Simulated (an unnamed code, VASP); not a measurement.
## Si40Ge61 (amorphous Si0.4Ge0.6): VASP beside the unnamed code

Wanted: the spread between two codes on one cell, functional and k mesh. Of the first pair: The structure shown is the start of the unnamed-code relaxation below; VASP solves that cell, so the two are compared at the walk's first step.

Main program and level: unnamed code; plane waves, with VASP 6.6.1 beside it; RPBE.

## 1. The structure

The cell holds 101 atoms: 40 Si and 61 Ge. Its edges and angles: a = 13.082 Å, b = 13.082 Å, c = 13.082 Å, α = 90.0°, β = 90.0°, γ = 90.0°. As first built, before any earlier steps moved the atoms or strained the cell (in the runner's words): 101 atoms (40 Si, 61 Ge) placed at random at 4.12 g/cm^3, melted at 3500 K for 10 ps at fixed volume with the Tersoff potential (Tersoff, Phys. Rev. B 39, 5566 (1989)). Quenched from 3500 K to 100 K at 500 K/ps and fixed volume, held 5 ps.

## 2. The unnamed code: relaxation, RPBE

The unnamed code runs on its default PAW (the set named soft_2) files.

The two programs are compared at the cell with which this relaxation starts, whose forces are those of its first step.

The input, input.yaml:

```yaml
crystal:
  lattice:
    - [13.0823, 0.0, 0.0]
    - [0.0, 13.0823, 0.0]
    - [0.0, 0.0, 13.0823]
  atoms:
    - { symbol: Si, position: [0.55419, 0.13187, 0.48154] }
    - { symbol: Si, position: [0.66165, 0.12431, 0.20405] }
    - { symbol: Si, position: [0.58998, 0.86942, 0.89256] }
    - { symbol: Si, position: [0.9833, 0.77102, 0.51522] }
    - { symbol: Si, position: [0.2798, 0.67269, 0.39301] }
    - { symbol: Si, position: [0.92325, 0.55565, 0.13354] }
    - { symbol: Si, position: [0.66713, 0.81494, 0.56981] }
    - { symbol: Si, position: [0.15762, 0.90332, 0.73263] }
    - { symbol: Si, position: [0.8166, 0.87016, 0.48079] }
    - { symbol: Si, position: [0.58345, 0.66083, 0.49385] }
    - { symbol: Si, position: [0.36814, 0.7429, 0.08149] }
    - { symbol: Si, position: [0.96956, 0.19664, 0.04762] }
    - { symbol: Si, position: [0.47987, 0.14797, 0.18819] }
    - { symbol: Si, position: [0.14255, 0.4747, 0.53124] }
    - { symbol: Si, position: [0.74342, 0.96217, 0.1613] }
    - { symbol: Si, position: [0.51641, 0.42454, 0.70314] }
    - { symbol: Si, position: [0.44845, 0.4206, 0.28693] }
    - { symbol: Si, position: [0.26618, 0.86327, 0.18669] }
    - { symbol: Si, position: [0.75411, 0.33042, 0.33212] }
    - { symbol: Si, position: [0.59281, 0.84857, 0.19558] }
    - { symbol: Si, position: [0.19663, 0.74655, 0.65205] }
    - { symbol: Si, position: [0.02092, 0.69646, 0.04945] }
    - { symbol: Si, position: [0.39175, 0.30493, 0.15067] }
    - { symbol: Si, position: [0.70213, 0.80261, 0.75297] }
    - { symbol: Si, position: [0.31727, 0.53449, 0.50741] }
    - { symbol: Si, position: [0.6369, 0.12052, 0.86059] }
    - { symbol: Si, position: [0.36, 0.70683, 0.72492] }
    - { symbol: Si, position: [0.29366, 0.6918, 0.91851] }
    - { symbol: Si, position: [0.86586, 0.04969, 0.64515] }
    - { symbol: Si, position: [0.56695, 0.97754, 0.58628] }
[... 65 atom lines left out ...]
    - { symbol: Ge, position: [0.86648, 0.60331, 0.302] }
    - { symbol: Ge, position: [0.76432, 0.58761, 0.0381] }
    - { symbol: Ge, position: [0.2255, 0.24, 0.21903] }
    - { symbol: Ge, position: [0.26977, 0.87541, 0.88278] }
    - { symbol: Ge, position: [0.44167, 0.88861, 0.29307] }
    - { symbol: Ge, position: [0.06201, 0.62086, 0.61596] }
kpoints:
  mp_grid: { grid: [1, 1, 1] }
hamiltonian:
  xc: rpbe
scf:
  occupations: { method: fermi_dirac, width: 0.05 }
output:
  forces: true
relax:
  f_tol: 0.03
  max_steps: 66
  cell: {}
```

Command:

```
dft run input.yaml --threads 4 --pin off --max-ram 8192MiB --backend cpu --events-out ev --progress --plain --runs-dir out
```

Numbers of over 12 decimals in the logs are rounded to 6 here.

The program printed:

```text
Engine: dft, aarch64-unknown-linux-gnu
Pseudopotentials: kind: paw
Pseudopotential: Si, paw, valence charge 4, recommended cutoff 420 eV (normal), Si.paw
Pseudopotential: Ge, paw, valence charge 14, recommended cutoff 420 eV (normal), Ge.paw
Functional definition: RPBE
  parameter kappa = 0.804
  parameter beta = 0.066725
  exchange = rpbe_x(kappa = kappa, mu = beta*pi^2/3)
  correlation = pbe_c(beta = beta)
Crystal: 101 atoms, lattice volume = 2238.991 Å³
Basis set: ecut = 420 eV, 43723 PW (Γ), exchange–correlation on 180×180×180 points (8 copies of the dense FFT grid, shifted against one another)
Bands: 609, of which v1, the nominal top of the filled ones, is band 507 counted from 1 (506 counted from 0)
Symmetry: 1 space group operations
Space group: P1 (ITA 1), of the structure as read, at distance tolerance 1.3e-4 Å
k-points: 1
Non-local potential: Si, projectors of the file, l = 0: 2, l = 1: 2, l = 2: 2
Non-local potential: Ge, projectors of the file, l = 0: 2, l = 1: 2, l = 2: 3, l = 3: 1
PAW form: soft (Blöchl's): semilocal exchange-correlation on the pseudo side does not see the compensation charge
PAW frozen core: Si, regenerated for the run's functional, and the local potential with it (the file was generated under x = pbe(κ = 0.804, μ = 0.219515), c = pbe(β = 0.066725))
PAW frozen core: Ge, regenerated for the run's functional, and the local potential with it (the file was generated under x = pbe(κ = 0.804, μ = 0.219515), c = pbe(β = 0.066725))
PAW one-centre angular grid: Si, 110 points (default); XC on 64 Gauss nodes
PAW one-centre angular grid: Ge, 590 points (default); XC on 64 Gauss nodes
Initial density: superposition of atomic densities (neutral atoms: chi_scale 0, normalization atom), corrected by the library's trained network
Initial wavefunctions: pseudopotential atomic-orbital guess
Functional: x = rpbe, c = pbe(β = 0.066725)
SCF iter   1: F=—  HF=-287864.469481 eV  |F-HF|=—  |Δ(HF+E_count)|=         —  Δρ=4.06e-3  dr2=6.60e-1  ethr=1.77e-3  ⟨swp⟩=6.0  Hψ=2284  notcnv=0  defer=3
preconditioner: auto → LDOS  [metal: Δε(μ)=0.039 eV  Ē_g=19.159 eV  σ=0.050 eV  W_gap=0.19  n_scr=484 (ndim 8)  ℏωp=25.0 eV  f_vac=0.044  D(μ)=39.50/eV (n_scr^D=202)  β→1.0]
SCF iter   2: F=—  HF=-287864.426434 eV  |F-HF|=—  |Δ(HF+E_count)|=   4.30e-2  Δρ=2.10e-3  dr2=1.69e-1  ethr=6.51e-5  ⟨swp⟩=2.0  Hψ=1246  notcnv=0  defer=64
SCF iter   3: F=—  HF=-287864.367633 eV  |F-HF|=—  |Δ(HF+E_count)|=   5.88e-2  Δρ=6.97e-4  dr2=1.93e-2  ethr=1.66e-5  ⟨swp⟩=2.0  Hψ=1090  notcnv=0  defer=64
SCF iter   4: F=—  HF=-287864.362447 eV  |F-HF|=—  |Δ(HF+E_count)|=   5.19e-3  Δρ=1.88e-4  dr2=2.20e-3  ethr=1.90e-6  ⟨swp⟩=2.0  Hψ=1054  notcnv=0  defer=64
SCF iter   5: F=—  HF=-287864.362645 eV  |F-HF|=—  |Δ(HF+E_count)|=   1.98e-4  Δρ=6.66e-5  dr2=2.45e-4  ethr=2.17e-7  ⟨swp⟩=2.0  Hψ=739  notcnv=0  defer=64
SCF iter   6: F=—  HF=-287864.362683 eV  |F-HF|=—  |Δ(HF+E_count)|=   3.76e-5  Δρ=1.98e-5  dr2=2.48e-5  ethr=2.42e-8  ⟨swp⟩=2.0  Hψ=999  notcnv=0  defer=64
SCF iter   7: F=—  HF=-287864.362709 eV  |F-HF|=—  |Δ(HF+E_count)|=   2.58e-5  Δρ=8.51e-6  dr2=4.00e-6  ethr=2.45e-9  ⟨swp⟩=2.0  Hψ=895  notcnv=0  defer=64
SCF iter   8: F=—  HF=-287864.362709 eV  |F-HF|=—  |Δ(HF+E_count)|=   8.19e-7  Δρ=3.29e-6  dr2=5.58e-7  ethr=3.94e-10  ⟨swp⟩=2.0  Hψ=1043  notcnv=0  defer=64
SCF iter   9: F=-287864.362710 eV  HF=-287864.362710 eV  |F-HF|=2.54e-8  |Δ(HF+E_count)|=   1.52e-7  Δρ=1.15e-6  dr2=7.29e-8  ethr=9.86e-12  ⟨swp⟩=4.0  Hψ=1829  notcnv=0
SCF 1 converged in 9 iterations: F = -287864.362710 eV  dr2 = 7.29e-8
  greatest PAW one-centre occupation: 0.998 electrons in one spin orbital (limit 2), on the Ge atom at site 88 (counted from 0), in its partial waves of l = 2
relax step   1: F+E_penalty+E_count = -287864.36270952 eV  Δ(F+E_penalty+E_count) = +0.000e0 eV  max|allowed force component| = 1.173e0 eV/Å  Δτ_max = 0.0000 Å  P = +1.463 GPa  Ω = 2238.991 Å³  (9 SCF iters, dr2 threshold 1.00e-7 eV, accepted)
Crystal: 101 atoms, lattice volume = 2282.194 Å³
Basis set: ecut = 420 eV, 44567 PW (Γ), exchange–correlation on 180×180×180 points (8 copies of the dense FFT grid, shifted against one another)
Initial density: handed on by an earlier stage of this run
Initial wavefunctions: those handed on with the density
iter 1 solved again at ethr=6.20e-5 eV; its pass at ethr=3.10e-3 eV (dr2=6.29e-1 eV) is discarded
SCF iter   1: F=—  HF=-287867.117844 eV  |F-HF|=—  |Δ(HF+E_count)|=         —  Δρ=5.80e-3  dr2=6.37e-1  ethr=6.20e-5  ⟨swp⟩=4.0  Hψ=2663  notcnv=0
preconditioner: auto → LDOS  [metal: Δε(μ)=0.121 eV  Ē_g=19.099 eV  σ=0.050 eV  W_gap=0.46  n_scr=500 (ndim 8)  ℏωp=24.8 eV  f_vac=0.051  D(μ)=34.76/eV (n_scr^D=176)  β→1.0]
SCF iter   2: F=—  HF=-287867.112533 eV  |F-HF|=—  |Δ(HF+E_count)|=   5.31e-3  Δρ=1.44e-3  dr2=1.43e-1  ethr=6.20e-5  ⟨swp⟩=3.0  Hψ=932  notcnv=0
[...]
P = ⅓ Tr σ = 0.0092 GPa (0.092 kbar)
--- Relaxed structure (46 steps of the walk, 44 accepted, 1 SCFs on fresh bases) ---
  F+E_penalty+E_count = -287873.89249396 eV   max|allowed force component| = 2.904e-2 eV/Å   (the final SCF, on the basis selected at the relaxed cell)
  cell:  # Å, volume = 2298.8743 Å³
    - [13.258732, 0.203912, -0.182100]
    - [0.203912, 13.095767, -0.253647]
    - [-0.182100, -0.253647, 13.250304]
  atoms:
    - { symbol: Si, position: [0.556142, 0.130769, 0.474597] }
    - { symbol: Si, position: [0.675764, 0.144867, 0.206876] }
    - { symbol: Si, position: [0.592017, 0.854734, 0.871231] }
    - { symbol: Si, position: [1.024660, 0.748013, 0.544221] }
    - { symbol: Si, position: [0.288961, 0.671032, 0.389223] }
    - { symbol: Si, position: [0.896301, 0.563557, 0.148449] }
    - { symbol: Si, position: [0.665392, 0.827166, 0.547044] }
    - { symbol: Si, position: [0.151504, 0.918292, 0.734078] }
    - { symbol: Si, position: [0.781671, 0.861364, 0.419365] }
    - { symbol: Si, position: [0.575184, 0.686319, 0.479282] }
    - { symbol: Si, position: [0.346331, 0.741762, 0.099527] }
    - { symbol: Si, position: [0.960694, 0.245445, 0.063686] }
    - { symbol: Si, position: [0.497823, 0.155998, 0.170524] }
    - { symbol: Si, position: [0.195463, 0.462852, 0.579813] }
    - { symbol: Si, position: [0.688358, 0.975294, 0.138271] }
    - { symbol: Si, position: [0.524591, 0.436239, 0.683482] }
    - { symbol: Si, position: [0.438582, 0.424856, 0.247084] }
    - { symbol: Si, position: [0.283353, 0.882858, 0.200073] }
    - { symbol: Si, position: [0.762871, 0.313713, 0.382913] }
    - { symbol: Si, position: [0.584083, 0.840409, 0.192399] }
    - { symbol: Si, position: [0.221348, 0.750414, 0.669663] }
    - { symbol: Si, position: [-0.014963, 0.671881, 0.037897] }
    - { symbol: Si, position: [0.394448, 0.299100, 0.118584] }
    - { symbol: Si, position: [0.706740, 0.848918, 0.728789] }
[...]
- { symbol: Si, position: [0.247880, 0.273246, 0.993919] }
    - { symbol: Si, position: [0.480730, 0.589111, 0.591649] }
    - { symbol: Si, position: [0.404839, 0.390061, 0.417028] }
    - { symbol: Si, position: [0.921897, 0.269799, 0.890153] }
    - { symbol: Si, position: [0.694773, 0.980627, 0.960220] }
    - { symbol: Si, position: [0.609948, 0.656642, 0.172209] }
    - { symbol: Si, position: [0.159460, 0.610493, 0.046154] }
    - { symbol: Si, position: [0.851948, 0.022162, 0.458187] }
    - { symbol: Ge, position: [0.443609, 0.582173, 0.138808] }
    - { symbol: Ge, position: [0.668230, 0.602180, 0.338175] }
    - { symbol: Ge, position: [0.266526, 0.275439, 0.440644] }
    - { symbol: Ge, position: [0.056502, 0.393097, 0.839539] }
    - { symbol: Ge, position: [0.455988, 0.118916, 0.874431] }
    - { symbol: Ge, position: [0.402980, 0.641785, 0.847220] }
    - { symbol: Ge, position: [0.180653, 0.966917, 0.063147] }
    - { symbol: Ge, position: [0.698744, 0.430466, 0.754649] }
    - { symbol: Ge, position: [0.140526, 0.426846, 0.275769] }
    - { symbol: Ge, position: [0.900684, 0.420351, 0.445812] }
    - { symbol: Ge, position: [0.186109, 0.794712, 0.485240] }
    - { symbol: Ge, position: [0.654056, 0.385484, 0.037338] }
    - { symbol: Ge, position: [0.855352, 0.400117, 0.641813] }
    - { symbol: Ge, position: [0.228690, 0.378868, 0.744786] }
    - { symbol: Ge, position: [0.154708, 0.915285, 0.335509] }
    - { symbol: Ge, position: [0.919287, 0.736188, 0.397624] }
    - { symbol: Ge, position: [0.042706, 0.769534, 0.262092] }
    - { symbol: Ge, position: [0.570673, 0.683519, 0.931666] }
    - { symbol: Ge, position: [0.875699, 0.813467, 0.797936] }
    - { symbol: Ge, position: [0.621643, 0.420502, 0.282083] }
    - { symbol: Ge, position: [0.779534, 0.817339, 0.232478] }
    - { symbol: Ge, position: [0.999653, 1.046770, 0.354739] }
    - { symbol: Ge, position: [0.396056, 0.057759, 0.047685] }
    - { symbol: Ge, position: [0.462737, 0.427666, 0.00539453] }
[...]
- { symbol: Ge, position: [0.00603448, 0.859649, 0.086368] }
    - { symbol: Ge, position: [0.669472, 0.437329, 0.491824] }
    - { symbol: Ge, position: [0.854976, 0.573051, 0.331772] }
    - { symbol: Ge, position: [0.729872, 0.557575, 0.066042] }
    - { symbol: Ge, position: [0.228818, 0.255254, 0.213686] }
    - { symbol: Ge, position: [0.245188, 0.888247, 0.894062] }
    - { symbol: Ge, position: [0.446631, 0.913567, 0.292416] }
    - { symbol: Ge, position: [0.099947, 0.612771, 0.647685] }
```

The job ended after 33 min (4 threads of Arm Neoverse V1, shared host; peak memory 3.5 GiB).

Reading the cycles: dr2 is the Hartree energy of the density residual (eV), the measure of convergence; HF is the Harris–Foulkes estimate of the energy, which meets the free energy F at convergence.

## 3. VASP: single point, RPBE, start cell, pair 1

The same cell, functional, mesh and smearing now go to VASP, with its own data sets.

Lines of VASP's logs that name or quote its potential files are left out.

The input, INCAR:

```
SYSTEM = Si40Ge61
PREC = Accurate
ENCUT = 410
EDIFF = 1E-06
NELM = 120
ISMEAR = -1
SIGMA = 0.05
LREAL = Auto
ALGO = Normal
GGA = RP
NBANDS = 592
LORBIT = 11
LWAVE = .FALSE.
LCHARG = .FALSE.
ISIF = 2
LASPH = .TRUE.
GGA_COMPAT = .FALSE.
EFERMI = MIDGAP
NCORE = 2
```

The input, POSCAR:

```
Si40Ge61
1.0
   13.0823000000      0.0000000000      0.0000000000
    0.0000000000     13.0823000000      0.0000000000
    0.0000000000      0.0000000000     13.0823000000
Si Ge
40 61
Direct
    0.5541915412      0.1318728358      0.4815437652
    0.6616497099      0.1243130031      0.2040466890
    0.5899803551      0.8694189860      0.8925571192
    0.9832980439      0.7710188575      0.5152228584
    0.2797978949      0.6726875244      0.3930119322
    0.9232474412      0.5556515292      0.1335392095
    0.6671303976      0.8149407979      0.5698080613
    0.1576175443      0.9033197526      0.7326311123
    0.8165995276      0.8701604458      0.4807870176
    0.5834524510      0.6608318109      0.4938504697
    0.3681386301      0.7428968912      0.0814917866
    0.9695619272      0.1966397346      0.0476215956
    0.4798697477      0.1479709225      0.1881932076
    0.1425513862      0.4747024606      0.5312368620
    0.7434166775      0.9621702606      0.1613019117
    0.5164076653      0.4245430849      0.7031408850
    0.4484532536      0.4205988244      0.2869296683
    0.2661764369      0.8632732776      0.1866873562
    0.7541105157      0.3304235494      0.3321204987
    0.5928086040      0.8485663836      0.1955772303
    0.1966320907      0.7465506830      0.6520489516
    0.0209213976      0.6964601026      0.0494484915
    0.3917506860      0.3049310901      0.1506692248
    0.7021318881      0.8026111616      0.7529715723
    0.3172683702      0.5344931702      0.5074107764
    0.6368987105      0.1205216208      0.8605902632
    0.3599978597      0.7068328964      0.7249184012
    0.2936563143      0.6917973139      0.9185082134
    0.8658569212      0.0496930968      0.6451464956
    0.5669492368      0.9775421753      0.5862806999
[... 65 atom lines left out ...]
    0.8664837223      0.6033113443      0.3020034703
    0.7643227873      0.5876107412      0.0380972765
    0.2255031608      0.2400036691      0.2190287641
    0.2697690773      0.8754118160      0.8827805508
    0.4416731003      0.8886128586      0.2930677327
    0.0620074452      0.6208617751      0.6159620250
```

The input, KPOINTS:

```
Automatic mesh
0
Gamma
1 1 1
0 0 0
```

Potentials, in the order of the species: Si and Ge_d (PBE family, release 64).

Command:

```
mpirun -np 8 vasp_gam
```

The program printed:

```text
[banner, memory and clock lines left out]
running    8 mpi-ranks, on    1 nodes
[...]
|                                                                             |
|               ----> ADVICE to this user running VASP <----                  |
|                                                                             |
|     You enforced a specific xc type in the INCAR file but a different       |
|     [... a line on the potential file left out ...]
|     I HOPE YOU KNOW WHAT YOU ARE DOING!                                     |
|                                                                             |

 LDA part: xc-table for (Slater+PW92), standard interpolation
 POSCAR, INCAR and KPOINTS ok, starting setup
[...]
entering main loop
       N       E                     dE             d eps       ncg     rms          rms(c)
DAV:   1     0.208827659174E+05    0.20883E+05   -0.33718E+05  1232   0.409E+03
DAV:   2     0.453881799011E+04   -0.16344E+05   -0.15872E+05  1184   0.990E+02
DAV:   3     0.383724336960E+03   -0.41551E+04   -0.39526E+04  1248   0.288E+02
DAV:   4    -0.366079347907E+03   -0.74980E+03   -0.69875E+03  1400   0.120E+02
[...]
DAV:  19    -0.426185661641E+03   -0.40913E-05   -0.21476E-05  1232   0.353E-02    0.301E-03
DAV:  20    -0.426185663873E+03   -0.22319E-05   -0.12982E-05  1328   0.143E-02    0.112E-03
DAV:  21    -0.426185664572E+03   -0.69884E-06   -0.53251E-06  1112   0.834E-03
   1 F= -.42618566E+03 E0= -.42601794E+03  d E =-.335459E+00
```

From OUTCAR (step 3):

```text
  FREE ENERGIE OF THE ION-ELECTRON SYSTEM (eV)
  ---------------------------------------------------
  free  energy   TOTEN  =      -426.1856645716 eV

  energy  without entropy=     -425.8502057097  energy(sigma->0) =     -426.01793514
```

The run ends at a pressure of 1.10 GPa, with forces up to 1.3 eV/Å.

[end of part 1 of 2]

[Lines on the potential files, build, host, timing and source positions are cut from VASP's logs without a mark.]

[Logs are printed without paths, hosts, clocks, repeated set-up lines and the standing remarks that a program may print on its own settings, such as how far it seeks lower states.]

[Hosts, paths, dates, database ids (printed as entryN), source tags and the programs' standing remarks are cut or masked in the printed files.]

[VASP runs that did not converge can be left out without a line of their own.]
